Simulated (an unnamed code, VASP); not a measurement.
**AlAs: VASP beside the unnamed code**

Wanted: the spread between two codes on one cell, functional and k mesh. The cell is taken from a series of VASP runs on this material, whose earlier steps may have relaxed, scaled or displaced it; both programs get it as it stands.

Main program and level: unnamed code; plane waves, with VASP 6.6.1 beside it; zone-centre phonons at PBE.

## 1. The starting structure

It takes space group F-43m (No. 216, cubic). Conventional cell: a = 5.733 Å, b = 5.733 Å, c = 5.733 Å, α = 90.00°, β = 90.00°, γ = 90.00°. As has 4 Al at 2.48 Å nearest. Nearest to Al lie 4 As at 2.48 Å. Farther neighbours are not listed.

## 2. The unnamed code: zone-centre phonons, PBE

The unnamed code runs on its default PAW (the set named soft_2) files.

Second derivatives magnify differences that forces hide, and they need a tight electronic threshold.

File input.yaml:

```yaml
crystal:
  lattice:
    - [0.0, 2.8662831273, 2.8662831273]
    - [2.8662831273, 0.0, 2.8662831273]
    - [2.8662831273, 2.8662831273, 0.0]
  atoms:
    - { symbol: As, position: [0.75, 0.75, 0.75] }
    - { symbol: Al, position: [0.0, 0.0, 0.0] }
hamiltonian:
  xc: pbe
  pseudopotentials: { kind: paw }
kpoints:
  mp_grid: { grid: [10, 10, 10] }
scf:
  occupations: { method: fixed }
phonons:
  method: dfpt
  qpoints: [[0, 0, 0]]
  dielectric: true
  rigid_motions: translations
```

The run is started by

```
> dft run input.yaml --threads 4 --pin off --max-ram 9216MiB --backend cpu --events-out ev --progress --plain --runs-dir out
```

Numbers of over 12 decimals in the logs are rounded to 6 here.

The log of the run:

```text
Engine: dft, aarch64-unknown-linux-gnu
Pseudopotentials: kind: paw
Pseudopotential: As, paw, valence charge 15, recommended cutoff 420 eV (normal), As.paw
Pseudopotential: Al, paw, valence charge 3, recommended cutoff 420 eV (normal), Al.paw
Functional definition: PBE
  parameter kappa = 0.804
  parameter beta = 0.066725
  exchange = pbe_x(kappa = kappa, mu = beta*pi^2/3)
  correlation = pbe_c(beta = beta)
Crystal: 2 atoms, lattice volume = 47.096 Å³
Basis set: ecut = 420 eV, 941 PW (Γ), exchange–correlation on 60×60×60 points (8 copies of the dense FFT grid, shifted against one another)
Bands: 13, of which v1, the nominal top of the filled ones, is band 9 counted from 1 (8 counted from 0)
Symmetry: 24 space group operations
k-points: 171 of 1000 (irreducible under 4 space group operations, time reversal used)
Non-local potential: As, projectors of the file, l = 0: 2, l = 1: 2, l = 2: 3, l = 3: 1
Non-local potential: Al, projectors of the file, l = 0: 2, l = 1: 2, l = 2: 1
PAW form: soft (Blöchl's): semilocal exchange-correlation on the pseudo side does not see the compensation charge
PAW one-centre angular grid: As, 590 points (default); XC on 64 Gauss nodes
PAW one-centre angular grid: Al, 110 points (default); XC on 64 Gauss nodes
Initial density: superposition of atomic densities (neutral atoms: chi_scale 0, normalization atom), corrected by the library's trained network
Initial wavefunctions: pseudopotential atomic-orbital guess
Functional: x = pbe(κ = 0.804, μ = 0.219515), c = pbe(β = 0.066725)
SCF iter   1: F=—  HF=-5394.616777 eV  |F-HF|=—  |Δ(HF+E_count)|=         —  Δρ=1.83e-3  dr2=2.97e-3  ethr=1.77e-3  ⟨swp⟩=4.9  Hψ=11528  notcnv=0  defer=318
preconditioner: auto → none  [insulator: Δε(μ)=1.481 eV  Ē_g=9.706 eV  n_scr=14 (ndim 8)  ℏωp=15.3 eV  f_vac=0.009  ε∞_Penn≈3.5]
SCF iter   2: F=—  HF=-5394.615735 eV  |F-HF|=—  |Δ(HF+E_count)|=   1.04e-3  Δρ=5.55e-4  dr2=1.48e-4  ethr=1.65e-5  ⟨swp⟩=2.1  Hψ=4270  notcnv=0  defer=332
SCF iter   3: F=—  HF=-5394.615777 eV  |F-HF|=—  |Δ(HF+E_count)|=   4.14e-5  Δρ=2.23e-4  dr2=1.89e-5  ethr=8.21e-7  ⟨swp⟩=1.6  Hψ=2560  notcnv=0  defer=195
SCF iter   4: F=—  HF=-5394.615790 eV  |F-HF|=—  |Δ(HF+E_count)|=   1.34e-5  Δρ=3.21e-5  dr2=2.68e-7  ethr=1.05e-7  ⟨swp⟩=2.0  Hψ=2906  notcnv=0
SCF iter   5: F=—  HF=-5394.615791 eV  |F-HF|=—  |Δ(HF+E_count)|=   7.41e-7  Δρ=5.28e-6  dr2=1.39e-8  ethr=1.49e-9  ⟨swp⟩=2.0  Hψ=3762  notcnv=0
SCF iter   6: F=—  HF=-5394.615791 eV  |F-HF|=—  |Δ(HF+E_count)|=   1.30e-8  Δρ=1.32e-6  dr2=5.41e-10  ethr=7.72e-11  ⟨swp⟩=2.0  Hψ=3762  notcnv=0
SCF iter   7: F=-5394.615791 eV  HF=-5394.615791 eV  |F-HF|=5.46e-12  |Δ(HF+E_count)|=   1.17e-9  Δρ=1.68e-7  dr2=6.55e-12  ethr=1.00e-12  ⟨swp⟩=7.2  Hψ=12110  notcnv=0
SCF 1 converged in 7 iterations: F = -5394.615791 eV  dr2 = 6.55e-12
  greatest PAW one-centre occupation: 0.999 electrons in one spin orbital (limit 2), on the As atom at site 0 (counted from 0), in its partial waves of l = 2
NSCF: frozen V_eff on 2 k-points
DFPT response loops at Γ: preconditioner auto → none (the input reference at scf.mixing.eps_inf says where Resta's filter doesn't serve); β = 0.50; Broyden in place of MSR1
── the response to a field inside a basis, on 10×10×10 k-points: an SCF that follows is theirs, and a resumed run solves both again ──
Bands: 10, of which v1, the nominal top of the filled ones, is band 9 counted from 1 (8 counted from 0)
k-points: 110 of 1000 (irreducible under 6 space group operations, time reversal used)
Initial density: handed on by an earlier stage of this run
Initial wavefunctions: pseudopotential atomic-orbital guess (no wavefunctions were taken with the density)
Eigensolver: Dense (110 Hₖ)
SCF iter   1: F=—  HF=-5394.613873 eV  |F-HF|=—  |Δ(HF+E_count)|=         —  Δρ=6.13e-5  dr2=8.16e-7  ethr=1.00e-1
preconditioner: auto → none  [insulator: Δε(μ)=1.632 eV  Ē_g=7.555 eV  n_scr=14 (ndim 8)  ℏωp=15.3 eV  f_vac=0.006  ε∞_Penn≈5.1]
SCF iter   2: F=—  HF=-5394.613873 eV  |F-HF|=—  |Δ(HF+E_count)|=   3.36e-7  Δρ=3.59e-5  dr2=3.04e-7  ethr=4.54e-9
SCF iter   3: F=-5394.613873 eV  HF=-5394.613873 eV  |F-HF|=2.35e-8  |Δ(HF+E_count)|=   3.27e-7  Δρ=1.24e-5  dr2=4.35e-8  ethr=1.69e-9
SCF 1 converged in 3 iterations: F = -5394.613873 eV  dr2 = 4.35e-8
DFPT response loops at Γ: mixed as the last ones told, above
WARN: field response: ε∞ stands inside a basis, on 10×10×10 points; the force constants stand on the 10×10×10 k-mesh, whose period is 12.08 times the interband length at k = (0.0000, 0.0000, 0.0000), direct gap 1.758 eV, under 14: take them and everything formed from them as unconverged, and compare with a denser kpoints.mp_grid
SCF converged after 7 iterations
Free energy (F): -5394.615791 eV
Harris-Foulkes:  -5394.615791 eV  (|F-HF|=5.46e-12)
Internal energy: -5394.615791 eV  (E = F + TS)
E sigma→0 (E₀):  -5394.615791 eV
Fermi energy:    5.959673 eV
--- Per-component energies (eV) ---
  E_band       = -272.968213
  E_kinetic    = 125.714105
  E_local      = -2142.665311  (includes V_loc(G=0)·N_el)
  E_nonlocal   = -660.049100
  E_hartree    = 1142.137733
  E_xc         = -118.610351
  E_vxc        = -107.797121  (∫ρ·V_xc dr)
  E_paw        = -2303.038751  (= ΣΔE_a)
  E_vpaw       = 227.553817  (= ΣTr[D̂ρ^β])
  E_aug_tail   = 0.000007  (compensation charges beyond the density's cutoff)
  E_ewald      = -1438.104122
  E_smearing   = -0.000000  (= −TS)
  E_closure    = 0.000000  (closes the sum)
  Σ components = -5394.615791   (vs F -5394.615791, Δ=0.00e0)
--- Band table (eV; the first three rows and the last of 171) ---
  k-point 0: bands = [... 5 lower, -5.6970, 5.9597, 5.9597, 5.9597, 7.7181, 10.1980, 10.1980, 10.1980]
  k-point 1: bands = [... 5 lower, -5.6034, 4.9216, 5.8568, 5.8568, 8.3974, 10.3717, 10.3824, 10.3824]
  k-point 2: bands = [... 5 lower, -5.3361, 3.3768, 5.6239, 5.6239, 8.5500, 10.7231, 10.7231, 11.4497]
  k-point 170: bands = [... 5 lower, -3.8881, 0.9949, 2.8157, 3.6484, 10.0697, 10.8533, 11.9988, 12.6162]
--- Phonons (Γ-DFPT): 2 representative perturbations + reference, on 171 of 1000 k-points (Σ response iterations 7) ---
  k mesh reduced under 4 symmetry operations, with k and −k counted as one. Each operation leaves every solved perturbation unchanged. A smaller set is not considered because the run solves the response to a homogeneous field
  ASR residual: 1.578e-4 → 0.000e0 eV/Å²; symmetrization residual: 2.392e-6 eV/Å²
  ASR residual per site (eV/Å²): 1.58e-4 1.72e-5
  Γ frequencies (cm⁻¹): 0.00 0.00 0.00 344.60 344.60 344.60
  ε∞ (high-frequency dielectric tensor):
        9.514970     0.000000     0.000000
        0.000000     9.514970     0.000000
        0.000000     0.000000     9.514970
  ε⁰ (static dielectric tensor: ions relaxed, cell fixed):
       11.591308     0.000000     0.000000
        0.000000    11.591308    -0.000000
        0.000000    -0.000000    11.591308
  ε⁰ − ε∞ (ionic part):
        2.076338     0.000000    -0.000000
        0.000000     2.076338    -0.000000
       -0.000000    -0.000000     2.076338
  softest optical mode at Γ: 344.60 cm⁻¹; the repairs (sum rule, projections) moved no ω² at Γ by more than (0.85 cm⁻¹)²
  Born effective charges Z* (e; rows j = field, columns β = displacement):
    site 0:
        -2.16366   -0.00000   -0.00000
        -0.00000   -2.16366   -0.00000
         0.00000   -0.00000   -2.16366
    site 1:
         2.16366    0.00000    0.00000
         0.00000    2.16366    0.00000
        -0.00000    0.00000    2.16366
  Z* charge neutrality: 1.529e-4 e pre-enforcement
  solved inside a basis spanned on kpoints, on 10×10×10 k-points, its susceptibility summed on 14×14×14: ε∞ is read to err by 3.0e-2, Z* by 1.6e-2 e (field_mesh: kpoints solves on kpoints); Z* is corrected for what the basis lacks
  optical modes at Γ without the LO–TO term, one row a degenerate level:
      ω (cm⁻¹)  modes    IR ((D/Å)²/amu)
        344.60      3            16.3333
  optical modes at Γ + LO–TO along q̂ = [1.0000, 0.0000, 0.0000]:
      ω (cm⁻¹)  modes    IR ((D/Å)²/amu)
        344.60      2            10.8889
        380.34      1             5.4444
  optical modes at Γ + LO–TO along q̂ = [0.0000, 1.0000, 0.0000]:
      ω (cm⁻¹)  modes    IR ((D/Å)²/amu)
        344.60      2            10.8889
        380.34      1             5.4444
  optical modes at Γ + LO–TO along q̂ = [0.0000, 0.0000, 1.0000]:
      ω (cm⁻¹)  modes    IR ((D/Å)²/amu)
        344.60      2            10.8889
        380.34      1             5.4444
--- Phonons (arbitrary-q DFPT): 1 explicit q-point ---
  q = [0, 0, 0] (of the zone-centre solve; hermiticity 5.52e-7, symmetrization 2.79e-13): -0.00 0.00 0.00 344.60 344.60 344.60
  sum rule: each row above includes the acoustic sum rule's correction from the zone centre's row sums; it moved no ω² by more than (0.76 cm⁻¹)²
```

It took 26 s on 4 threads of Arm Neoverse V1, shared host; peak memory 0.68 GiB.

In the SCF lines HF is the Harris–Foulkes energy and dr2 the Hartree energy of the density residual, in eV; the loop may stop once dr2 is under the threshold and the program's other checks hold. Hψ counts applications of the Hamiltonian.

(Part 1 of 2 ends here.)

[Lines on the potential files, build, host, timing and source positions are cut from VASP's logs without a mark.]

[Logs are printed without paths, hosts, clocks, repeated set-up lines and the standing remarks that a program may print on its own settings, such as how far it seeks lower states.]

[Hosts, paths, dates, database ids (printed as entryN), source tags and the programs' standing remarks are cut or masked in the printed files.]
